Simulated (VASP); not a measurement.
# Si (I4/mmm) in VASP: notebook, part 2 of 2

VASP 6.6.1. Earlier steps stand in the parts before.

## 5. Relaxation of cell and atoms, r2SCAN+D4

This run uses another cell than the first one, of 13.98 Å³/atom.

Input file POSCAR:

```
Si
1.0
   -1.6269150000      1.6269150000      1.3203300000
    1.6269150000     -1.6269150000      1.3203300000
    1.6269150000      1.6269150000     -1.3203300000
Si
1
Direct
    0.0000000000      0.0000000000      0.0000000000
```

Input file INCAR.step1:

```
SYSTEM = Si
ALGO = Normal
EDIFF = 1E-4
ENCUT = 600
GGA = PE
ISMEAR = -1
LASPH = .TRUE.
LCHARG = .FALSE.
LREAL = .FALSE.
LWAVE = .TRUE.
NELM = 80
PREC = Accurate
SIGMA = 0.05
```

Input file INCAR.step2:

```
SYSTEM = Si
ALGO = Normal
EDIFF = 1E-6
EDIFFG = -0.01
ENCUT = 600
IBRION = 2
ISIF = 3
ISMEAR = -1
ISTART = 1
IVDW = 13
LASPH = .TRUE.
LCHARG = .FALSE.
LMIXTAU = .TRUE.
LREAL = .FALSE.
LWAVE = .FALSE.
METAGGA = R2SCAN
NELM = 80
NSW = 80
PREC = Accurate
SIGMA = 0.05
VDW_A1 = 0.51559235
VDW_A2 = 5.77342911
VDW_S6 = 1.0
VDW_S8 = 0.6018749
```

Input file KPOINTS:

```
k-points
0
G
  16 16 16
  0 0 0
```

Potentials or basis: VASP PAW PBE potentials, release 64 (Si).

The run is started by

```bash
cat potpaw_PBE.64/Si/POTCAR > POTCAR
cp INCAR.step1 INCAR
mpirun -np 1 vasp_std > vasp.out
cp INCAR.step2 INCAR
mpirun -np 1 vasp_std > vasp.out
```

OUTCAR:

```text
SYSTEM = Si
   EDIFF = 1E-6
   EDIFFG = -0.01
   ENCUT = 600
   IBRION = 2
   ISIF = 3
   ISMEAR = -1
   ISTART = 1
   IVDW = 13
   LASPH = .TRUE.
   LREAL = .FALSE.
   METAGGA = R2SCAN
   NELM = 80
   NSW = 80
   PREC = Accurate

 ion  position               nearest neighbor table
   1  0.000  0.000  0.000-

  LATTYP: Found a body centered tetragonal cell.
 ALAT       =     3.2538300000
 C/A-ratio  =     0.8115543836

  Lattice vectors:

 A1 = (  -1.6269150000,   1.6269150000,   1.3203300000)
 A2 = (   1.6269150000,  -1.6269150000,   1.3203300000)
 A3 = (   1.6269150000,   1.6269150000,  -1.3203300000)

Analysis of symmetry for initial positions (statically):
=====================================================================
 Subroutine PRICEL returns:
 Original cell was already a primitive cell.

 Routine SETGRP: Setting up the symmetry group for a
 body centered tetragonal supercell.

 Subroutine GETGRP returns: Found 16 space group operations
 (whereof 16 operations were pure point group operations)
 out of a pool of 16 trial point group operations.

The static configuration has the point symmetry D_4h.

Analysis of symmetry for dynamics (positions and initial velocities):
=====================================================================
 Subroutine PRICEL returns:
 Original cell was already a primitive cell.

 Routine SETGRP: Setting up the symmetry group for a
 body centered tetragonal supercell.

 Subroutine GETGRP returns: Found 16 space group operations
 (whereof 16 operations were pure point group operations)
 out of a pool of 16 trial point group operations.

The dynamic configuration has the point symmetry D_4h.

 Subroutine INISYM returns: Found 16 space group operations
 (whereof 16 operations are pure point group operations),
 and found     1 'primitive' translations

----------------------------------------------------------------------------------------

                                     Primitive cell

  volume of cell :      13.9789

  direct lattice vectors                    reciprocal lattice vectors
    -1.626915000  1.626915000  1.320330000     0.000000000  0.307330131  0.378693205
[... 93 lines left out ...]
   TEBEG  =    0.0;   TEEND  =   0.0 temperature during run
   PSTRESS=    0.0 pullay stress
   NELECT =       4.0000    total number of electrons
   NUPDOWN=      -1.0000    fix difference up-down
   EMIN   =  10.00;   EMAX   =-10.00  energy-range for DOS
   EFERMI =   0.00;   METHOD = LEGACY
   ISMEAR =    -1;   SIGMA  =   0.05  broadening in eV -4-tet -1-fermi 0-gaus
   EFERMI_NEDOS =   21; number of points for ismear=-14 and -15
   IALGO  =     38    algorithm
   IMIX   =      4    mixing-type and parameters
     AMIX     =   0.40;   BMIX     =  1.00
     AMIX_MAG =   1.60;   BMIX_MAG =  1.00
  volume/ion in A,a.u.               =      13.98        94.33
  Fermi-wavevector in a.u.,A,eV,Ry     =   1.078791  2.038620 15.834333  1.163791
  Thomas-Fermi vector in A             =   2.214739
   LORBIT       =      0    0 simple, 1 ext, 2 COOP (PROOUT), +10 PAW based schemes
   METAGGA = R2SCAN    functional components
   LHFCALC =     F    Hartree Fock is set to
   AEXX    =    0.0000 exact exchange contribution
   IVDW    =    13    specifies the selected vdW correction
   LEPSILON=     F    determine dielectric tensor
   LRPA    =     F    only Hartree local field effects (RPA)
 conjugate gradient relaxation of ions
 non-spin polarized calculation
  energy-cutoff  :      600.00
  volume of cell :       13.98
 maximum number of plane-waves:       482
 NGX is ok and might be reduce to    24
   NGX = 11   NGY = 11   NGZ = 11

--------------------------------------- Ionic step        1  -------------------------------------------

 number of electron       4.0000000 magnetization

 Free energy of the ion-electron system (eV)
  ---------------------------------------------------
  ext. energy  EPLUGINS =         0.00000000
  ---------------------------------------------------
  free energy    TOTEN  =        -8.09946559 eV

  energy without entropy =       -8.09653680  energy(sigma->0) =       -8.09800120

------------------------ aborting loop because EDIFF is reached ----------------------------------------

  DFT-D4 for vdW energy calculation

  Edisp (eV):   -0.16400
[... 225 lines left out ...]
--------------------------------------- Ionic step        7  -------------------------------------------

 number of electron       4.0000000 magnetization

 Free energy of the ion-electron system (eV)
  ---------------------------------------------------
  ext. energy  EPLUGINS =         0.00000000
  ---------------------------------------------------
  free energy    TOTEN  =        -8.10038186 eV

  energy without entropy =       -8.09788484  energy(sigma->0) =       -8.09913335

 E-fermi :  10.8221     XC(G=0): -12.1551

 val. band max:       10.8199325258   @ k =   0.1875   0.1875   0.1875
 cond. band min:      10.8304377712   @ k =  -0.1875   0.3750   0.0625
 fundamental gap:      0.0105052454
 Fermi energy:        10.8220560409

 k-point     1 :       0.0000    0.0000    0.0000
  band No.  band energies     occupation
      1      -4.9800      2.00000
      2      20.6628      0.00000
      3      21.5660      0.00000
      4      21.5660      0.00000
      5      24.4529      0.00000
      6      26.5553      0.00000
[... 199 lines left out ...]
 k-point    24 :      -0.0625    0.0625    0.0000
  band No.  band energies     occupation
      1      -4.8670      2.00000
      2      18.6300      0.00000
      3      21.6435      0.00000
      4      22.6550      0.00000
      5      25.1196      0.00000
      6      25.6162      0.00000

 [... further k-points ...]

------------------------ aborting loop because EDIFF is reached ----------------------------------------

  DFT-D4 for vdW energy calculation

  Edisp (eV):   -0.16643
[... 24 lines left out ...]
  FREE ENERGIE OF THE ION-ELECTRON SYSTEM (eV)
  ---------------------------------------------------
  free  energy   TOTEN  =        -8.2668135955 eV

  energy  without entropy=       -8.2643165746  energy(sigma->0) =       -8.26556509

 reached required accuracy - stopping structural energy minimisation
```

OUTCAR.step1:

```text
SYSTEM = Si
   EDIFF = 1E-4
   ENCUT = 600
   GGA = PE
   ISMEAR = -1
   LASPH = .TRUE.
   LREAL = .FALSE.
[... 433 lines left out ...]
 -----------------------------------------------------------------------------------
      0.00000      0.00000      0.00000         0.000000      0.000000      0.000000
 -----------------------------------------------------------------------------------
    total drift:                                0.000000      0.000000      0.000000

  FREE ENERGIE OF THE ION-ELECTRON SYSTEM (eV)
  ---------------------------------------------------
  free  energy   TOTEN  =        -4.9422296960 eV

  energy  without entropy=       -4.9391457439  energy(sigma->0) =       -4.94068772
```

Run time: 2.8 min. Hardware: 1 thread of Intel Xeon 6975P-C (Granite Rapids), shared host; peak memory 0.16 GiB.

Results:

| Property | Result |
| --- | --- |
| Free energy | -8.2668 eV |
| Relaxed volume | 13.74 Å³/atom |
| Relaxed cell | a = 2.643 Å, b = 2.643 Å, c = 2.643 Å, α = 103.86°, β = 103.86°, γ = 121.39° |
| Space group after relaxing (to 0.1 Å) | I4/mmm (No. 139) |
| Energy gained by relaxing | 3.3 meV/atom |
| Ionic steps | 7 |
| Pressure after relaxing | 0.0 GPa |
| Band gap on the k mesh | zero (bands 2 and 3 overlap by 14.15 eV) |
| Dispersion energy per atom | -0.166 eV |

The path:
| step | energy change (eV) | largest force (eV/Å) | pressure (GPa) | volume (Å³) |
| --- | --- | --- | --- | --- |
| 1 | 0.0000 | 0.0000 | -1.78 | 13.98 |
| 2 | -0.0023 | 0.0000 | 0.44 | 13.67 |
| 3 | -0.0023 | 0.0000 | 0.50 | 13.66 |
| 4 | -0.0031 | 0.0000 | 0.67 | 13.65 |
| 5 | -0.0031 | 0.0000 | 0.68 | 13.65 |
| 6 | -0.0033 | 0.0000 | -0.18 | 13.77 |
| 7 | -0.0033 | 0.0000 | -0.05 | 13.74 |

Final structure:
```xyz
1
Lattice="-1.6297 1.6297 1.2936 1.6297 -1.6297 1.2936 1.6297 1.6297 -1.2936" Properties=species:S:1:pos:R:3 pbc="T T T"
Si    0.0000    0.0000    0.0000
```

Levels at points of the mesh, in eV from the Fermi level:
```csv
k point,band 1,band 2,band 3,band 4,band 5,band 6
"(0.00, 0.00, 0.00)",-15.80,9.84,10.74,10.74,13.63,15.73
"(0.50, 0.00, 0.00)",-6.98,-6.20,5.21,6.48,7.05,10.16
"(0.50, 0.50, 0.00)",-9.21,-8.09,10.47,12.74,12.82,13.14
"(0.50, 0.50, 0.50)",-2.84,-2.84,-1.63,1.11,5.26,7.77
```

Caveat: the PAW data sets were made with another functional, which shifts forces and pressure a little.

## 6. Overview

| task | level | potentials or basis | cell | cutoff (eV) | gap on the mesh (eV) | pressure (GPa) | relaxed volume (Å³/atom) |
| --- | --- | --- | --- | --- | --- | --- | --- |
| single point | r2SCAN+rVV10 | VASP PAW PBE potentials, release 64 (Si) | a = 2.654 Å, angles 103.8, 103.8, 121.4°, 1 atom | 520 | none | 0.1 | - |
| relaxation of cell and atoms | LDA | VASP PAW LDA potentials, release 64 (Si) | relaxed from a = 2.653 Å, angles 104.3, 104.3, 120.3°, 1 atom | 600 | none | 0.0 | 13.98 |
| relaxation of cell and atoms | r2SCAN+rVV10 | VASP PAW PBE potentials, release 64 (Si) | relaxed from a = 2.653 Å, angles 104.3, 104.3, 120.3°, 1 atom | 600 | none | 0.1 | 13.92 |
| relaxation of cell and atoms | r2SCAN+D4 | VASP PAW PBE potentials, release 64 (Si) | relaxed from a = 2.653 Å, angles 104.3, 104.3, 120.3°, 1 atom | 600 | none | 0.0 | 13.74 |

Alike in all rows: no spin polarisation; k mesh 16 × 16 × 16; smearing fermi-dirac 0.05 eV.

Caveats: the PAW data sets were made with another functional, which shifts forces and pressure a little (at least some runs).

Absolute energies hang on the potentials; compare differences alone.

The gap in the log of VASP goes by the Fermi energy; the results here count the filled bands.